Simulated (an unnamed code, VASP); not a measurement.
# AlCo in two plane-wave programs, part 2 of 2

Wanted: the spread between two codes on one cell, functional and k mesh. The cell is taken from a series of runs on this material, whose earlier steps may have relaxed, scaled, displaced or heated it; both programs get it as it stands.

VASP 6.6.1 and the unnamed code.

So far: The starting structure; VASP: zone-centre phonons, LDA.

## (3) the unnamed code: zone-centre phonons, LDA

Level of this step: the unnamed code beside VASP: Kohn-Sham DFT, plane waves, LDA (unnamed code).

The unnamed code runs on its PAW soft_1 files.

The same cell, functional (in two slightly different forms), mesh and smearing now go to the unnamed code, which takes its cutoff from its data sets.

Contents of input.yaml:

```yaml
crystal:
  lattice:
    - [2.8194745268, 0.0297263688, 0.0]
    - [0.0297263688, 2.8194745268, 0.0]
    - [0.0, 0.0, 2.7732736906]
  atoms:
    - { symbol: Al, position: [0.0, 0.0, 0.0] }
    - { symbol: Co, position: [0.5, 0.5, 0.5] }
kpoints:
  mp_grid: { grid: [16, 16, 16] }
hamiltonian:
  xc: lda
  pseudopotentials: { kind: paw, paw: { folder: soft_1 }, xc_functional: pbe }
scf:
  occupations: { method: methfessel_paxton, width: 0.2 }
output:
  eigenvalues: true
phonons:
  method: dfpt
```

On the command line:

```bash
dft run input.yaml --threads 4 --pin off --max-ram 10240MiB --backend cpu --events-out ev --progress --plain --runs-dir out
```

Numbers of over 12 decimals in the logs are rounded to 6 here.

The log of the run:

```text
zone centre: on kpoints.mp_grid the ground state, and the responses unless they are solved on pairs of k-points, stand on 1170 of the mesh's 4096 k-points, reduced under 4 symmetry operations, with k and −k counted as one. Each operation leaves every solved displacement unchanged or reverses it
Engine: dft, aarch64-unknown-linux-gnu
Pseudopotentials: kind: paw
Pseudopotential: Al, paw, valence charge 3, recommended cutoff 420 eV (normal), soft_1/Al.paw
Pseudopotential: Co, paw, valence charge 17, recommended cutoff 420 eV (normal), soft_1/Co.paw
Functional definition: SPW92
  exchange = slater_x
  correlation = pw_c
Crystal: 2 atoms, lattice volume = 22.044 Å³
Basis set: ecut = 420 eV, 449 PW (Γ), exchange–correlation on 40×40×40 points (8 copies of the dense FFT grid, shifted against one another)
Bands: 14, of which v1, the nominal top of the filled ones, is band 10 counted from 1 (9 counted from 0)
Symmetry: 8 space group operations
k-points: 1170 of 4096 (irreducible under 4 space group operations)
Non-local potential: Al, projectors of the file, l = 0: 2, l = 1: 2, l = 2: 1
Non-local potential: Co, projectors of the file, l = 0: 3, l = 1: 2, l = 2: 3, l = 3: 1
PAW form: soft (Blöchl's): semilocal exchange-correlation on the pseudo side does not see the compensation charge
PAW frozen core: Al, regenerated for the run's functional, and the local potential with it (the file was generated under x = pbe(κ = 0.804, μ = 0.219515), c = pbe(β = 0.066725))
PAW frozen core: Co, regenerated for the run's functional, and the local potential with it (the file was generated under x = pbe(κ = 0.804, μ = 0.219515), c = pbe(β = 0.066725))
PAW one-centre angular grid: Al, 110 points (default); XC on 64 Gauss nodes
PAW one-centre angular grid: Co, 590 points (default); XC on 64 Gauss nodes
Initial density: superposition of atomic densities (chi_scale 0.1, normalization cell, long waves kept (reshape's long-wave potential 0.00 eV rms))
Initial wavefunctions: pseudopotential atomic-orbital guess
Functional: x = slater, c = lda
SCF iter   1: F=—  HF=-5577.246363 eV  |F-HF|=—  |Δ(HF+E_count)|=         —  Δρ=7.19e-2  dr2=1.01e0  ethr=3.10e-3  ⟨swp⟩=4.1  Hψ=74508  notcnv=0
preconditioner: auto → none  [metal: Δε(μ)=0.012 eV  Ē_g=8.843 eV  σ=0.200 eV  W_gap=0.05  n_scr=6 (ndim 8)  ℏωp=27.4 eV  f_vac=0.000  D(μ)=0.90/eV (n_scr^D=6)  sad-step TF]
SCF iter   2: F=—  HF=-5577.208334 eV  |F-HF|=—  |Δ(HF+E_count)|=   3.80e-2  S|Δr|=    0.00e0  Δρ=7.93e-2  dr2=1.23e0  ethr=3.10e-3  ⟨swp⟩=1.0  Hψ=25740  notcnv=0
SCF iter   3: F=—  HF=-5577.000616 eV  |F-HF|=—  |Δ(HF+E_count)|=   2.08e-1  S|Δr|=    0.00e0  Δρ=1.40e-2  dr2=3.66e-2  ethr=3.10e-3  ⟨swp⟩=2.5  Hψ=24952  notcnv=0
SCF iter   4: F=—  HF=-5576.992874 eV  |F-HF|=—  |Δ(HF+E_count)|=   7.74e-3  S|Δr|=    0.00e0  Δρ=3.59e-3  dr2=2.24e-3  ethr=1.83e-4  ⟨swp⟩=1.1  Hψ=25184  notcnv=0  defer=20
SCF iter   5: F=—  HF=-5576.992295 eV  |F-HF|=—  |Δ(HF+E_count)|=   5.79e-4  S|Δr|=    0.00e0  Δρ=3.33e-4  dr2=2.09e-5  ethr=1.12e-5  ⟨swp⟩=1.9  Hψ=19911  notcnv=0  defer=20
SCF iter   6: F=—  HF=-5576.992286 eV  |F-HF|=—  |Δ(HF+E_count)|=   9.56e-6  S|Δr|=    0.00e0  Δρ=2.44e-5  dr2=7.28e-8  ethr=1.05e-7  ⟨swp⟩=2.4  Hψ=26038  notcnv=0  defer=20
SCF iter   7: F=—  HF=-5576.992280 eV  |F-HF|=—  |Δ(HF+E_count)|=   6.11e-6  S|Δr|=    0.00e0  Δρ=4.30e-6  dr2=1.36e-9  ethr=3.64e-10  ⟨swp⟩=2.1  Hψ=27154  notcnv=0  defer=20
SCF iter   8: F=—  HF=-5576.992280 eV  |F-HF|=—  |Δ(HF+E_count)|=   1.35e-9  S|Δr|=    0.00e0  Δρ=5.79e-7  dr2=3.75e-11  ethr=6.78e-12  ⟨swp⟩=2.6  Hψ=27704  notcnv=0  defer=20
SCF iter   9: F=-5576.992280 eV  HF=-5576.992280 eV  |F-HF|=0.00e0  |Δ(HF+E_count)|=  2.55e-11  S|Δr|=    0.00e0  Δρ=5.08e-8  dr2=1.77e-13  ethr=1.00e-12  ⟨swp⟩=5.1  Hψ=68303  notcnv=0
SCF 1 converged in 9 iterations: F = -5576.992280 eV  dr2 = 1.77e-13
  greatest PAW one-centre occupation: 1.001 electrons in one spin orbital (limit 2), on the Co atom at site 1 (counted from 0), in its partial waves of l = 1
DFPT response loops at Γ: preconditioner auto → Kerker (q_TF=auto, 2.684 Å⁻¹) (partly filled bands, converged f_vac=0.000); β = 1.00, the filter's whole step (`scf.mixing.beta` (0.50) is not read by the response loops under this deck's `scf.mixing.preconditioner`; to damp them name `kerker` or `kerker_dos`, under which they read `scf.mixing.beta`, and type it under 1.00, their step now; both keys bind the ground state too); Broyden in place of MSR1
SCF converged after 9 iterations
Stability not checked: this state was not tested for a lower state beside it, because cold or Methfessel-Paxton smearing, or corrected tetrahedra, fill the levels in a way that the test cannot read (fill_not_monotonic; see scf.lower_state_search)
Free energy (F): -5576.992280 eV
Harris-Foulkes:  -5576.992280 eV  (|F-HF|=0.00e0)
Internal energy: -5576.993366 eV  (E = F + TS)
E sigma→0 (E₀):  -5576.992551 eV
Entropy (-TS):   0.001086 eV (0.543 meV/atom)
Fermi energy:    14.992152 eV
Step filling:    the computed levels leave a gap of 0.0000 eV = 0.0 smearing widths at the electron count; against every level under it full and every level over it empty, smearing changes F+E_penalty+E_count by +0.462 meV and its σ→0 estimate by +0.191 meV
--- Per-component energies (eV) ---
  E_band       = -271.984098
  E_kinetic    = 324.352202
  E_local      = -3437.762842  (includes V_loc(G=0)·N_el)
  E_nonlocal   = 453.639164
  E_hartree    = 1554.475786
  E_xc         = -132.260682
  E_vxc        = -152.034213  (∫ρ·V_xc dr)
  E_paw        = -1958.901322  (= ΣΔE_a)
  E_vpaw       = -569.129950  (= ΣTr[D̂ρ^β])
  E_aug_tail   = -0.000034  (compensation charges beyond the density's cutoff)
  E_ewald      = -2381.009606
  E_core_change = 0.473968  (= ΣΔE_core)
  E_smearing   = 0.001086  (= −TS)
  E_closure    = -0.000000  (closes the sum)
  Σ components = -5576.992280   (vs F -5576.992280, Δ=0.00e0)
--- Band table (eV; the first three rows and the last of 1170) ---
  k-point 0: bands = [... 6 lower, 11.7784, 14.0796, 14.1198, 14.1855, 20.9007, 21.0233, 21.5802, 23.9200]
  k-point 1: bands = [... 6 lower, 11.7778, 14.0718, 14.0848, 14.1395, 20.7534, 21.0130, 21.1325, 23.9075]
  k-point 2: bands = [... 6 lower, 11.8426, 13.9404, 14.0133, 14.0996, 19.3393, 21.3376, 21.4489, 23.8706]
  k-point 1169: bands = [... 6 lower, 10.8763, 14.7163, 14.7820, 17.2048, 17.4017, 17.5208, 19.4853, 20.5286]
--- Phonons (Γ-DFPT): 4 representative perturbations + reference, on 1170 of 4096 k-points (Σ response iterations 12) ---
  k mesh reduced under 4 symmetry operations, with k and −k counted as one. Each operation leaves every solved displacement unchanged or reverses it
  ASR residual: 1.493e-5 → 0.000e0 eV/Å²; symmetrization residual: 1.858e-6 eV/Å²
  ASR residual per site (eV/Å²): 1.49e-5 1.46e-5
  Γ frequencies (cm⁻¹): 0.00 0.00 0.00 322.60 338.78 354.61
  non-analytic LO–TO correction: not included (Born effective charges unavailable; polar crystals: no LO–TO splitting at Γ)
```

Run time: 29 s. Hardware: 4 threads of Arm Neoverse V2, shared host; peak memory 1.3 GiB.

## (4) Comparison

Known differences besides the potentials themselves: the two LDA forms differ slightly; the data sets hold 20 valence electrons in the unnamed code (on its PAW soft_1 files) and 12 in VASP; the cutoff is 420 eV in the unnamed code and 600 eV in VASP; VASP's log shows a relativistic correction to its local exchange, the unnamed code's none. Total energies have different zeros and are not compared.

The two programs side by side:

```csv
quantity,unnamed code,VASP,difference
optical mode 1 (cm⁻¹),322.6,324.7,-0.66 %
optical mode 2 (cm⁻¹),338.8,340.9,-0.63 %
optical mode 3 (cm⁻¹),354.6,357.0,-0.66 %
```

Modes are paired by rising frequency, not by their patterns, so a pair may set unlike modes beside each other; they are those without the splitting of longitudinal modes.

## (5) What came out

| Item | Value |
| --- | --- |
| r.m.s. difference of the optical zone-centre modes, each program's sorted by frequency (zone-centre phonons, LDA) | 2.2 cm⁻¹ |
| difference in optical mode 3 (zone-centre phonons, LDA) | -0.7 % |

In words: The r.m.s. difference of the optical zone-centre modes, each program's sorted by frequency is 2.2 cm⁻¹ (zone-centre phonons, LDA). The data sets hold unlike numbers of valence electrons (20 in the unnamed code and 12 in VASP), so part of the differences may come from the potentials. Among the rows given in per cent, the largest difference of the zone-centre phonons, LDA pair is in optical mode 3, -0.7 %. How closely two codes agree says nothing of how well the functional describes the real material.

[Lines on the potential files, build, host, timing and source positions are cut from VASP's logs without a mark.]

[Logs are printed without paths, hosts, clocks, repeated set-up lines and the standing remarks that a program may print on its own settings, such as how far it seeks lower states.]

[Hosts, paths, dates, database ids (printed as entryN), source tags and the programs' standing remarks are cut or masked in the printed files.]

[VASP runs that did not converge can be left out without a line of their own.]
